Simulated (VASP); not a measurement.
# A VASP 6.6.1 single-point calculation on TlF

INCAR

```
IBRION = -1
ISMEAR = 0
PREC = Accurate
NELECT = 23
ALGO = Normal
LCHARG = .FALSE.
NELM = 98
LWAVE = .FALSE.
NBANDS = 17
EDIFF = 1E-7
LREAL = .FALSE.
NSW = 0
ENCUT = 520
SIGMA = 0.01
METAGGA = R2SCAN
LASPH = .TRUE.
ISIF = 2
```

KPOINTS

```
KPOINTS created by Atomic Simulation Environment
0
Gamma
8 8 8
0 0 0
```

POSCAR

```
Tl F
 1.0000000000000000
     0.0000000000000000    2.7563566042409402    2.7563566042409402
     2.7563566042409402    0.0000000000000000    2.7563566042409402
     2.7563566042409402    2.7563566042409402    0.0000000000000000
 Tl  F
   1   1
Cartesian
 -0.0000000000000000  0.0000000000000000 -0.0000000000000000
  2.7563566042409402  2.7563566042409402  2.7563566042409402
```

The recommended PBE PAW datasets give the neutral cell 20 valence electrons.

Command

```
mpirun -np 1 vasp_std
```

OSZICAR

```
N       E                     dE             d eps       ncg     rms          rms(c)
DAV:   1     0.812259294162E+02    0.81226E+02   -0.12970E+04  1010   0.128E+03
DAV:   2    -0.452446987795E+02   -0.12647E+03   -0.12387E+03  1115   0.307E+02
DAV:   3    -0.485310337196E+02   -0.32863E+01   -0.32819E+01  1211   0.466E+01
DAV:   4    -0.485457665979E+02   -0.14733E-01   -0.14732E-01  1258   0.342E+00
DAV:   5    -0.485458897837E+02   -0.12319E-03   -0.12318E-03  1257   0.301E-01    0.952E+00
DAV:   6    -0.404358337804E+02    0.81101E+01   -0.59430E+00  1031   0.264E+01    0.479E+00
DAV:   7    -0.405375701196E+02   -0.10174E+00   -0.12705E+00  1029   0.811E+00    0.311E+00
DAV:   8    -0.405420954003E+02   -0.45253E-02   -0.30024E-01  1020   0.474E+00    0.966E-01
DAV:   9    -0.405243968621E+02    0.17699E-01   -0.56088E-02  1050   0.209E+00    0.302E-01
DAV:  10    -0.405238700141E+02    0.52685E-03   -0.20887E-02  1042   0.109E+00    0.975E-02
DAV:  11    -0.405239358261E+02   -0.65812E-04   -0.93689E-04  1109   0.244E-01    0.477E-02
DAV:  12    -0.405239389484E+02   -0.31223E-05   -0.56433E-05  1184   0.677E-02    0.326E-02
DAV:  13    -0.405239245849E+02    0.14364E-04   -0.73510E-05  1035   0.794E-02    0.538E-03
DAV:  14    -0.405239242811E+02    0.30383E-06   -0.69046E-06  1064   0.175E-02    0.324E-03
DAV:  15    -0.405239239479E+02    0.33317E-06   -0.82580E-08   717   0.248E-03    0.232E-03
DAV:  16    -0.405239239124E+02    0.35476E-07   -0.54144E-07  1010   0.686E-03
   1 F= -.40523924E+02 E0= -.40523829E+02  d E =-.190158E-03
```

From OUTCAR

```
k-points           NKPTS =     29   k-points in BZ     NKDIM =     29   number of bands    NBANDS=     17

   NELECT =      23.0000    total number of electrons

   dimension x,y,z NGX =    30 NGY =   30 NGZ =   30
   dimension x,y,z NGXF=    60 NGYF=   60 NGZF=   60

  energy-cutoff  :      520.00
  volume of cell :       41.88
      direct lattice vectors                 reciprocal lattice vectors
     0.000000000  2.756356604  2.756356604    -0.181398880  0.181398880  0.181398880
     2.756356604  0.000000000  2.756356604     0.181398880 -0.181398880  0.181398880
     2.756356604  2.756356604  0.000000000     0.181398880  0.181398880 -0.181398880

 k-points in reciprocal lattice and weights: KPOINTS created by Atomic Simulation Env
   0.00000000  0.00000000  0.00000000       0.002
   0.12500000  0.00000000  0.00000000       0.016
   0.25000000  0.00000000  0.00000000       0.016
   0.37500000  0.00000000  0.00000000       0.016
   0.50000000  0.00000000  0.00000000       0.008
   0.12500000  0.12500000  0.00000000       0.012
   0.25000000  0.12500000  0.00000000       0.047
   0.37500000  0.12500000  0.00000000       0.047
   ...

 E-fermi :   7.5569

 k-point     1 :       0.0000    0.0000    0.0000
  band No.  band energies     occupation
      1     -20.3875      2.00000
      2      -7.9574      2.00000
      3      -7.9574      2.00000
      4      -7.9574      2.00000
      5      -7.8454      2.00000
      6      -7.8454      2.00000
      7      -4.0373      2.00000
      8      -0.7734      2.00000
      9      -0.7734      2.00000
     10      -0.7734      2.00000
     11      11.9899      0.00000
     12      11.9899      0.00000
     13      11.9899      0.00000
     14      12.8319      0.00000
     15      14.7527      0.00000
     16      14.7527      0.00000
     17      14.7527      0.00000

 k-point     2 :       0.1250    0.0000    0.0000
  band No.  band energies     occupation
      1     -20.3739      2.00000
      2      -7.9652      2.00000
      3      -7.9430      2.00000
      4      -7.9430      2.00000
      5      -7.8564      2.00000
      6      -7.8564      2.00000
      7      -4.0593      2.00000
      8      -0.7279      2.00000
      9      -0.7279      2.00000
     10      -0.5288      2.00000
     11       9.7058      0.00000
     12      11.3338      0.00000
     13      11.3338      0.00000
     14      12.5242      0.00000
     15      15.2965      0.00000
     16      15.2965      0.00000
     17      16.2649      0.00000

 k-point     3 :       0.2500    0.0000    0.0000
  band No.  band energies     occupation
      1     -20.3407      2.00000
      2      -7.9962      2.00000
      3      -7.9617      2.00000
      4      -7.9617      2.00000
      5      -7.8279      2.00000
      6      -7.8279      2.00000
      7      -4.0421      2.00000
      8      -0.6161      2.00000
      9      -0.6161      2.00000
     10       0.1136      2.00000
     11       6.7429      2.00000
     12      10.2248      0.00000
     13      10.2249      0.00000
     14      12.3979      0.00000
     15      16.2101      0.00000
     16      16.2102      0.00000
     17      17.2895      0.00000

 ...

  Total       33.4040888     33.4040888     33.4040888     -0.0000000     -0.0000000     -0.0000000
  in kB     1277.8327212   1277.8327212   1277.8327212     -0.0000000     -0.0000000     -0.0000000
  external PRESSURE =    1277.8327212 kB  Pullay stress =       0.0000000 kB

 POSITION                                       TOTAL-FORCE (eV/Angst)
 -----------------------------------------------------------------------------------
      0.00000      0.00000      0.00000        -0.000000      0.000000      0.000000
      2.75636      2.75636      2.75636         0.000000     -0.000000     -0.000000
 -----------------------------------------------------------------------------------
    total drift:                                0.000000      0.000000      0.000000

  FREE ENERGIE OF THE ION-ELECTRON SYSTEM (eV)
  ---------------------------------------------------
  free  energy   TOTEN  =       -40.5239239124 eV

  energy  without entropy=      -40.5237337543  energy(sigma->0) =      -40.52382883
```

It converged. Results: pressure 127.8 GPa.

These settings aren't sound, so the numbers aren't properties of the crystal.

The fault: wrong number of electrons.

On sound settings r²SCAN gives a gap of 2.27 eV on its mesh and a pressure of 1.0 GPa for the intended cell.

The run took about 72 s on one core of a shared host (Intel Xeon Platinum 8488C) and held 0.18 GiB at most.
